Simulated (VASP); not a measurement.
# BPd3 (Pm-3m) in VASP: a series of runs

Runs on BPd3. Level: PBE. Tasks: single point, relaxation of cell and atoms.

All numbers are computed with VASP 6.6.1; they aren't measurements. Logs are shortened: lines on timing, memory, paths and dates and some standing lists are left out, and cuts for length are marked.

## 1. The cell of the first run

It takes space group Pm-3m (No. 221, cubic). The conventional cell has a = 3.720 Å, b = 3.720 Å, c = 3.720 Å, α = 90.00°, β = 90.00°, γ = 90.00°. B (site symmetry m-3m) has 12 Pd at 2.63 Å within 3.5 Å. Within 3.5 Å of Pd (site symmetry 4/mmm) lie 4 B at 2.63 Å and 8 Pd at 2.63 Å.

## 2. Single point, PBE

INCAR

```
ALGO     = Normal         # electronic algorithm
EDIFF    = 1E-6           # SCF threshold, eV
ENCUT    = 500            # plane-wave cutoff, eV
GGA      = PE             # functional
GGA_COMPAT= False        
ISIF     = 2              # what is computed and relaxed
ISMEAR   = 0              # smearing method
LASPH    = True           # aspherical terms in the spheres
LCHARG   = False          # write CHGCAR
LREAL    = False          # projectors in reciprocal space
LWAVE    = False          # write WAVECAR
NBANDS   = 24             # bands
NELM     = 120            # most SCF steps
PREC     = Accurate       # precision mode
SIGMA    = 0.1            # smearing width, eV
```

KPOINTS

```
k-points
0
Gamma
  6 6 6
```

POSCAR

```
BPd3
1.0
    3.7197494900      0.0000000000      0.0000000000
    0.0000000000      3.7197494900      0.0000000000
    0.0000000000      0.0000000000      3.7197494900
B Pd
1 3
Direct
    0.0000000000      0.0000000000      0.0000000000
    0.5000000000      0.5000000000      0.0000000000
    0.5000000000      0.0000000000      0.5000000000
    0.0000000000      0.5000000000      0.5000000000
```

Potentials or basis: VASP PAW PBE potentials, release 64 (B, Pd).

Run with:

```console
$ cat potpaw_PBE.64/B/POTCAR potpaw_PBE.64/Pd/POTCAR > POTCAR
$ mpirun -np 1 vasp_std > vasp.out
```

OUTCAR:

```text
EDIFF = 1E-6
   ENCUT = 500
   GGA = PE
   ISIF = 2
   ISMEAR = 0
   LASPH = True
   LREAL = False
   NELM = 120
   PREC = Accurate

 ion  position               nearest neighbor table
   1  0.000  0.000  0.000-   2 2.63   3 2.63   4 2.63   3 2.63   4 2.63   2 2.63   4 2.63   4 2.63
                             2 2.63   3 2.63   3 2.63   2 2.63
   2  0.500  0.500  0.000-   1 2.63   3 2.63   4 2.63   3 2.63   4 2.63   1 2.63   3 2.63   3 2.63
                             1 2.63   4 2.63   4 2.63   1 2.63
   3  0.500  0.000  0.500-   1 2.63   2 2.63   4 2.63   1 2.63   2 2.63   2 2.63   4 2.63   2 2.63
                             1 2.63   4 2.63   1 2.63   4 2.63
   4  0.000  0.500  0.500-   1 2.63   2 2.63   3 2.63   1 2.63   2 2.63   1 2.63   3 2.63   1 2.63
                             2 2.63   3 2.63   2 2.63   3 2.63

  LATTYP: Found a simple cubic cell.
 ALAT       =     3.7197494900

  Lattice vectors:

 A1 = (   3.7197494900,   0.0000000000,   0.0000000000)
 A2 = (   0.0000000000,   3.7197494900,   0.0000000000)
 A3 = (   0.0000000000,   0.0000000000,   3.7197494900)

Analysis of symmetry for initial positions (statically):
=====================================================================
 Subroutine PRICEL returns:
 Original cell was already a primitive cell.

 Routine SETGRP: Setting up the symmetry group for a
 simple cubic supercell.

 Subroutine GETGRP returns: Found 48 space group operations
 (whereof 48 operations were pure point group operations)
 out of a pool of 48 trial point group operations.

The static configuration has the point symmetry O_h .

Analysis of symmetry for dynamics (positions and initial velocities):
=====================================================================
 Subroutine PRICEL returns:
 Original cell was already a primitive cell.

 Routine SETGRP: Setting up the symmetry group for a
 simple cubic supercell.

 Subroutine GETGRP returns: Found 48 space group operations
 (whereof 48 operations were pure point group operations)
 out of a pool of 48 trial point group operations.

The dynamic configuration has the point symmetry O_h .

 Subroutine INISYM returns: Found 48 space group operations
 (whereof 48 operations are pure point group operations),
 and found     1 'primitive' translations

----------------------------------------------------------------------------------------

                                     Primitive cell

  volume of cell :      51.4684

  direct lattice vectors                    reciprocal lattice vectors
     3.719749490  0.000000000  0.000000000     0.268835308  0.000000000  0.000000000
     0.000000000  3.719749490  0.000000000     0.000000000  0.268835308  0.000000000
     0.000000000  0.000000000  3.719749490     0.000000000  0.000000000  0.268835308

  length of vectors
     3.719749490  3.719749490  3.719749490     0.268835308  0.268835308  0.268835308

  position of ions in fractional coordinates (direct lattice)
     0.000000000  0.000000000  0.000000000
     0.500000000  0.500000000  0.000000000
     0.500000000  0.000000000  0.500000000
     0.000000000  0.500000000  0.500000000

  ion indices of the primitive-cell ions
   primitive index   ion index
                 1           1
                 2           2
                 3           3
                 4           4

----------------------------------------------------------------------------------------

 KPOINTS: k-points

Automatic generation of k-mesh.
 Grid dimensions read from file:
 generate k-points for:    6    6    6

 Generating k-lattice:

  Cartesian coordinates                     Fractional coordinates (reciprocal lattice)
     0.044805885  0.000000000  0.000000000     0.166666667  0.000000000  0.000000000
     0.000000000  0.044805885  0.000000000     0.000000000  0.166666667  0.000000000
     0.000000000  0.000000000  0.044805885     0.000000000  0.000000000  0.166666667

  Length of vectors
     0.044805885  0.044805885  0.044805885

  Shift w.r.t. Gamma in fractional coordinates (k-lattice)
     0.000000000  0.000000000  0.000000000

 Subroutine IBZKPT returns following result:
 ===========================================

 Found     20 irreducible k-points:

 Following reciprocal coordinates:
            Coordinates               Weight
  0.000000  0.000000  0.000000      1.000000
  0.166667  0.000000  0.000000      6.000000
  0.333333  0.000000  0.000000      6.000000
  0.500000  0.000000  0.000000      3.000000
  0.166667  0.166667  0.000000     12.000000
  0.333333  0.166667  0.000000     24.000000
[... 12 lines left out ...]
  0.500000  0.500000  0.333333      6.000000
  0.500000  0.500000  0.500000      1.000000
   k-points           NKPTS =     20   k-points in BZ     NKDIM =     20   number of bands    NBANDS=     24
   number of dos      NEDOS =    301   number of ions     NIONS =      4
   total plane-waves  NPLWV =  21952
   dimension x,y,z NGX =    28 NGY =   28 NGZ =   28
   dimension x,y,z NGXF=    56 NGYF=   56 NGZF=   56
   ions per type =               1   3
   NGX,Y,Z   is equivalent  to a cutoff of  12.51, 12.51, 12.51 a.u.
   NGXF,Y,Z  is equivalent  to a cutoff of  25.03, 25.03, 25.03 a.u.
 SYSTEM =  unknown system
   PREC   = accura    normal or accurate (medium, high low for compatibility)
   ISTART =      0    job   : 0-new  1-cont  2-samecut
   ICHARG =      2    charge: 1-file 2-atom 10-const
   ISPIN  =      1    spin polarized calculation?
   LNONCOLLINEAR =      F non collinear calculations
   LSORBIT =      F    spin-orbit coupling
   LASPH  =      T    aspherical Exc in radial PAW
   ENCUT  =  500.0 eV  36.75 Ry    6.06 a.u.   6.78  6.78  6.78*2*pi/ulx,y,z
   NELM   =    120;   NELMIN=  2; NELMDL= -5     # of ELM steps
   EDIFF  = 0.1E-05   stopping-criterion for ELM
   LREAL  =      F    real-space projection
   EDIFFG = 0.1E-04   stopping-criterion for IOM
   NSW    =      0    number of steps for IOM
   IBRION =     -1    ionic relax: 0-MD 1-quasi-New 2-CG
   NFREE  =      0    steps in history (QN), initial steepest desc. (CG)
   ISIF   =      2    stress and relaxation
   ISYM   =      2    0-nonsym 1-usesym 2-fastsym
   POTIM  = 0.5000    time-step for ionic-motion
   TEBEG  =    0.0;   TEEND  =   0.0 temperature during run
   PSTRESS=    0.0 pullay stress
   NELECT =      33.0000    total number of electrons
   NUPDOWN=      -1.0000    fix difference up-down
   EMIN   =  10.00;   EMAX   =-10.00  energy-range for DOS
   EFERMI =   0.00;   METHOD = LEGACY
   ISMEAR =     0;   SIGMA  =   0.10  broadening in eV -4-tet -1-fermi 0-gaus
   EFERMI_NEDOS =   21; number of points for ismear=-14 and -15
   IALGO  =     38    algorithm
   IMIX   =      4    mixing-type and parameters
     AMIX     =   0.40;   BMIX     =  1.00
     AMIX_MAG =   1.60;   BMIX_MAG =  1.00
  volume/ion in A,a.u.               =      12.87        86.83
  Fermi-wavevector in a.u.,A,eV,Ry     =   1.411668  2.667665 27.113764  1.992805
  Thomas-Fermi vector in A             =   2.533495
   LORBIT       =      0    0 simple, 1 ext, 2 COOP (PROOUT), +10 PAW based schemes
   GGA     = PE    functional components
   LHFCALC =     F    Hartree Fock is set to
   AEXX    =    0.0000 exact exchange contribution
   IVDW    =     0    specifies the selected vdW correction
   LEPSILON=     F    determine dielectric tensor
   LRPA    =     F    only Hartree local field effects (RPA)
 non-spin polarized calculation
 Gauss-broadening in eV      SIGMA  =   0.10
  energy-cutoff  :      500.00
  volume of cell :       51.47
 maximum number of plane-waves:      1328
 NGX is ok and might be reduce to    28
   NGX = 13   NGY = 13   NGZ = 13

 number of electron      32.9999976 magnetization

 Free energy of the ion-electron system (eV)
  ---------------------------------------------------
  ext. energy  EPLUGINS =         0.00000000
  ---------------------------------------------------
  free energy    TOTEN  =       -20.63388808 eV

  energy without entropy =      -20.60794223  energy(sigma->0) =      -20.62091516

 E-fermi :   9.7801     XC(G=0): -13.0718

 val. band max:        9.7593126587   @ k =   0.3333   0.1667   0.0000
 cond. band min:       9.8192190697   @ k =   0.3333   0.1667   0.1667
 fundamental gap:      0.0599064110
 Fermi energy:         9.7800990793

 k-point     1 :       0.0000    0.0000    0.0000
  band No.  band energies     occupation
      1       0.1849      2.00000
      2       2.9866      2.00000
      3       4.4820      2.00000
      4       4.4820      2.00000
      5       4.4820      2.00000
      6       4.8757      2.00000
[... 16 lines left out ...]
     23      18.5236      0.00000
     24      19.9737      0.00000

 k-point     2 :       0.1667    0.0000    0.0000
  band No.  band energies     occupation
      1       0.4830      2.00000
      2       3.2327      2.00000
      3       4.5653      2.00000
      4       4.6329      2.00000
      5       4.6329      2.00000
      6       4.7626      2.00000
[... 16 lines left out ...]
     23      18.7101      0.00000
     24      19.8930      0.00000

 k-point     3 :       0.3333    0.0000    0.0000
  band No.  band energies     occupation
      1       1.2904      2.00000
      2       3.7849      2.00000
      3       4.2738      2.00000
      4       4.7546      2.00000
      5       4.9993      2.00000
      6       4.9993      2.00000
[... 16 lines left out ...]
     23      18.4152      0.00000
     24      19.6821      0.00000
[... 406 lines left out ...]
 k-point    19 :       0.5000    0.5000    0.3333
  band No.  band energies     occupation
      1       1.8414      2.00000
      2       4.4751      2.00000
      3       4.4751      2.00000
      4       4.5690      2.00000
      5       6.2521      2.00000
      6       6.2521      2.00000
[... 16 lines left out ...]
     23      17.7856      0.00000
     24      20.2320      0.00000

 k-point    20 :       0.5000    0.5000    0.5000
  band No.  band energies     occupation
      1       1.6620      2.00000
      2       4.3780      2.00000
      3       4.3780      2.00000
      4       4.3780      2.00000
      5       6.3401      2.00000
      6       6.3401      2.00000
[... 16 lines left out ...]
     23      16.7934      0.00000
     24      21.2446      0.00000

------------------------ aborting loop because EDIFF is reached ----------------------------------------

  FORCE on cell =-STRESS in cart. coord.  units (eV):
  Direction    XX          YY          ZZ          XY          YZ          ZX
  --------------------------------------------------------------------------------------
  -------------------------------------------------------------------------------------
  Total        2.5496352      2.5496352      2.5496352      0.0000000      0.0000000     -0.0000000
  in kB       79.3683863     79.3683863     79.3683863      0.0000000      0.0000000     -0.0000000
  external PRESSURE =      79.3683863 kB  Pullay stress =       0.0000000 kB

 VOLUME and BASIS-vectors are now :
 -----------------------------------------------------------------------------
  energy-cutoff  :      500.00
  volume of cell :       51.47
      direct lattice vectors                 reciprocal lattice vectors
     3.719749490  0.000000000  0.000000000     0.268835308  0.000000000  0.000000000
     0.000000000  3.719749490  0.000000000     0.000000000  0.268835308  0.000000000
     0.000000000  0.000000000  3.719749490     0.000000000  0.000000000  0.268835308

 POSITION                                       TOTAL-FORCE (eV/Angst)
 -----------------------------------------------------------------------------------
      0.00000      0.00000      0.00000         0.000000      0.000000      0.000000
      1.85987      1.85987      0.00000         0.000000      0.000000      0.000000
      1.85987      0.00000      1.85987         0.000000      0.000000      0.000000
      0.00000      1.85987      1.85987         0.000000      0.000000      0.000000
 -----------------------------------------------------------------------------------
    total drift:                                0.000000      0.000000      0.000000

  FREE ENERGIE OF THE ION-ELECTRON SYSTEM (eV)
  ---------------------------------------------------
  free  energy   TOTEN  =       -20.6338880789 eV

  energy  without entropy=      -20.6079422336  energy(sigma->0) =      -20.62091516
```

It took 15 s on 1 thread of Intel Xeon 6975P-C, shared host; peak memory 0.16 GiB.

Results:

| Item | Value |
| --- | --- |
| Free energy | -20.6339 eV |
| Pressure | 7.9 GPa |

## 3. Single point, PBE

This run uses another cell than the first one, of 13.43 Å³/atom, 1.044 times its volume.

INCAR

```
PREC     = Accurate       # precision mode
ENCUT    = 500            # plane-wave cutoff, eV
EDIFF    = 1E-6           # SCF threshold, eV
ISMEAR   = 0              # smearing method
SIGMA    = 0.1            # smearing width, eV
LREAL    = F              # projectors in reciprocal space
LASPH    = T              # aspherical terms in the spheres
NELM     = 120            # most SCF steps
ALGO     = Normal         # electronic algorithm
ISIF     = 2              # what is computed and relaxed
LWAVE    = F              # write WAVECAR
LCHARG   = F              # write CHGCAR
GGA      = PE             # functional
NBANDS   = 24             # bands
GGA_COMPAT= F
```

KPOINTS

```
regular mesh
0
Gamma
  6 6 6
```

POSCAR

```
BPd3
1.0
    3.7730247373      0.0000000000      0.0000000000
    0.0000000000      3.7730247373      0.0000000000
    0.0000000000      0.0000000000      3.7730247373
B Pd
1 3
Direct
    0.0000000000      0.0000000000      0.0000000000
    0.5000000000      0.5000000000      0.0000000000
    0.5000000000      0.0000000000      0.5000000000
    0.0000000000      0.5000000000      0.5000000000
```

Potentials or basis: VASP PAW PBE potentials, release 64 (B, Pd).

Run with:

```console
$ cat potpaw_PBE.64/B/POTCAR potpaw_PBE.64/Pd/POTCAR > POTCAR
$ mpirun -np 1 vasp_std > vasp.out
```

Wall time 18 s (1 thread of Intel Xeon 6975P-C, shared host); peak memory 0.16 GiB.

It converged, with:

| Property | Result |
| --- | --- |
| Free energy | -20.6826 eV |
| Pressure | -0.7 GPa |

Levels at points of the mesh, in eV from the Fermi level:
```tsv
k point	band 13	band 14	band 15	band 16	band 17	band 18	band 19	band 20
(0.00, 0.00, 0.00)	-0.05	-0.05	-0.05	0.04	0.41	0.41	0.41	3.41
(0.50, 0.00, 0.00)	-1.78	-1.78	-1.37	-0.66	0.41	3.25	3.25	3.97
(0.50, 0.50, 0.00)	-2.05	-1.42	-1.19	-0.78	-0.31	1.41	1.41	4.54
(0.50, 0.50, 0.50)	-1.84	-1.31	-1.31	0.06	0.06	0.06	0.76	1.01
```

## 4. Single point, PBE, collinear spin, ferromagnetic start

This run uses another cell than the first one, of 13.43 Å³/atom, 1.044 times its volume.

INCAR

```
SYSTEM = BPd3
PREC = Accurate
ENCUT = 500
EDIFF = 1E-6
ISMEAR = 0
SIGMA = 0.1
LREAL = .False.
LASPH = .True.
NELM = 200
ALGO = Normal
ISIF = 2
LWAVE = .False.
LCHARG = .True.
ISPIN = 2
MAGMOM = 0 1 1 1
LORBIT = 11
LMAXMIX = 4
GGA = PE
LELF = .True.
LVHAR = .True.
NBANDS = 28
GGA_COMPAT = .False.
```

KPOINTS

```
regular mesh
0
Gamma
  4 4 4
  0 0 0
```

POSCAR is that of step 3.

Run with:

```console
$ cat potpaw_PBE.64/B/POTCAR potpaw_PBE.64/Pd/POTCAR > POTCAR
$ mpirun -np 1 vasp_std > vasp.out
```

Run time: 28 s. Hardware: 1 thread of Intel Xeon 6975P-C, shared host; peak memory 0.18 GiB.

Results (log left out):

```
Free energy                                           : -20.7669 eV
Pressure                                              : -1.3 GPa
Net moment                                            : 0.00 μB per cell
Valence electrons inside the program's atomic spheres : B 1.37; Pd 9.51
```

Levels at points of the mesh, in eV from the Fermi level:
Spin up:
```
           k point  band 13  band 14  band 15  band 16  band 17  band 18  band 19  band 20
(0.00, 0.00, 0.00)    -0.15    -0.15    -0.15    -0.03     0.35     0.35     0.35     3.32
(0.50, 0.00, 0.00)    -1.86    -1.86    -1.44    -0.74     0.35     3.16     3.16     3.88
(0.50, 0.50, 0.00)    -2.13    -1.48    -1.27    -0.86    -0.39     1.33     1.33     4.45
(0.50, 0.50, 0.50)    -1.94    -1.39    -1.39    -0.01    -0.01    -0.01     0.67     0.90
```
Spin down:
```csv
k point,band 12,band 13,band 14,band 15,band 16,band 17,band 18,band 19,band 20,band 21
"(0.00, 0.00, 0.00)",-0.85,-0.15,-0.15,-0.15,-0.03,0.35,0.35,0.35,3.32,8.46
"(0.50, 0.00, 0.00)",-2.04,-1.86,-1.86,-1.44,-0.74,0.35,3.16,3.16,3.88,6.64
"(0.50, 0.50, 0.00)",-2.18,-2.13,-1.48,-1.27,-0.86,-0.39,1.33,1.33,4.45,6.47
"(0.50, 0.50, 0.50)",-1.94,-1.94,-1.39,-1.39,-0.01,-0.01,-0.01,0.67,0.90,6.63
```

Caveat: the k points lie up to 0.42 Å⁻¹ apart.

## 5. Relaxation of cell and atoms, PBE

INCAR

```
  PREC = Accurate
  ENCUT = 500
  EDIFF = 1E-7
  ISMEAR = 0
  SIGMA = 0.1
  LREAL = False
  LASPH = True
  NELM = 120
  ALGO = Normal
  ISIF = 3
  LWAVE = False
  LCHARG = False
  GGA = PE
  IBRION = 2
  NSW = 90
  EDIFFG = -0.04
  GGA_COMPAT = False
  NELMIN = 4
```

KPOINTS

```
Automatic mesh
0
Gamma
  6 6 6
```

POSCAR

```
BPd3
1.0
    3.7197494900      0.0000000000      0.0000000000
    0.0000000000      3.7197494900      0.0000000000
    0.0000000000      0.0000000000      3.7197494900
B Pd
1 3
Direct
    0.0000000000      0.0000000000      0.0000000000
    0.5000000000      0.5000000000      0.0000000000
    0.5000000000      0.0000000000      0.5000000000
    0.0000000000      0.5000000000      0.5000000000
```

Run with:

```console
$ cat potpaw_PBE.64/B/POTCAR potpaw_PBE.64/Pd/POTCAR > POTCAR
$ mpirun -np 1 vasp_std > vasp.out
```

Run time: 49 s. Hardware: 1 thread of Intel Xeon 6975P-C, shared host; peak memory 0.16 GiB.

The run converged. Its results:

```
Free energy                            : -20.6825 eV
Relaxed volume                         : 13.39 Å³/atom
Relaxed cell                           : a = 3.769 Å, b = 3.769 Å, c = 3.769 Å, α = 90.00°, β = 90.00°, γ = 90.00°
Space group after relaxing (to 0.05 Å) : Pm-3m (No. 221)
Energy gained by relaxing              : 12.1 meV/atom
Ionic steps                            : 3
Pressure after relaxing                : -0.1 GPa
```

The path:
```
step  energy change (eV)  largest force (eV/Å)  pressure (GPa)  volume (Å³)
   1              0.0000                0.0000            7.93        51.47
   2              0.0277                0.0000           -8.14        56.36
   3             -0.0486                0.0000           -0.07        53.55
```

Final structure:
```xyz
4
Lattice="3.7691 0.0000 0.0000 0.0000 3.7691 0.0000 0.0000 0.0000 3.7691" Properties=species:S:1:pos:R:3 pbc="T T T"
B     0.0000    0.0000    0.0000
Pd    1.8846    1.8846    0.0000
Pd    1.8846    0.0000    1.8846
Pd    0.0000    1.8846    1.8846
```

Levels at points of the mesh, in eV from the Fermi level:
| k point | band 12 | band 13 | band 14 | band 15 | band 16 | band 17 | band 18 | band 19 | band 20 |
| --- | --- | --- | --- | --- | --- | --- | --- | --- | --- |
| (0.00, 0.00, 0.00) | -0.78 | -0.06 | -0.06 | -0.06 | 0.05 | 0.42 | 0.42 | 0.42 | 3.43 |
| (0.50, 0.00, 0.00) | -1.97 | -1.79 | -1.79 | -1.37 | -0.67 | 0.42 | 3.25 | 3.25 | 3.99 |
| (0.50, 0.50, 0.00) | -2.12 | -2.06 | -1.42 | -1.20 | -0.78 | -0.31 | 1.42 | 1.42 | 4.55 |
| (0.50, 0.50, 0.50) | -1.86 | -1.86 | -1.32 | -1.32 | 0.06 | 0.06 | 0.06 | 0.77 | 1.00 |

## 6. Summary

| task | spin | cell | k mesh | gap on the mesh (eV) | pressure (GPa) |
| --- | --- | --- | --- | --- | --- |
| single point | off | a = 3.720 Å, 4 atoms | 6 × 6 × 6 | none | 7.9 |
| single point | off | a = 3.773 Å, 4 atoms | 6 × 6 × 6 | none | -0.7 |
| single point | collinear, ferromagnetic start | a = 3.773 Å, 4 atoms | 4 × 4 × 4 | none | -1.3 |
| relaxation of cell and atoms | off | relaxed from a = 3.720 Å, 4 atoms | 6 × 6 × 6 | none | -0.1 |

Alike in all rows: level PBE; potentials or basis VASP PAW PBE potentials, release 64 (B, Pd); cutoff (eV) 500; smearing gaussian 0.1 eV.

Caveats: some runs use coarse meshes.

Total energies depend on the potentials used, so only differences within one code and one set of settings carry meaning.
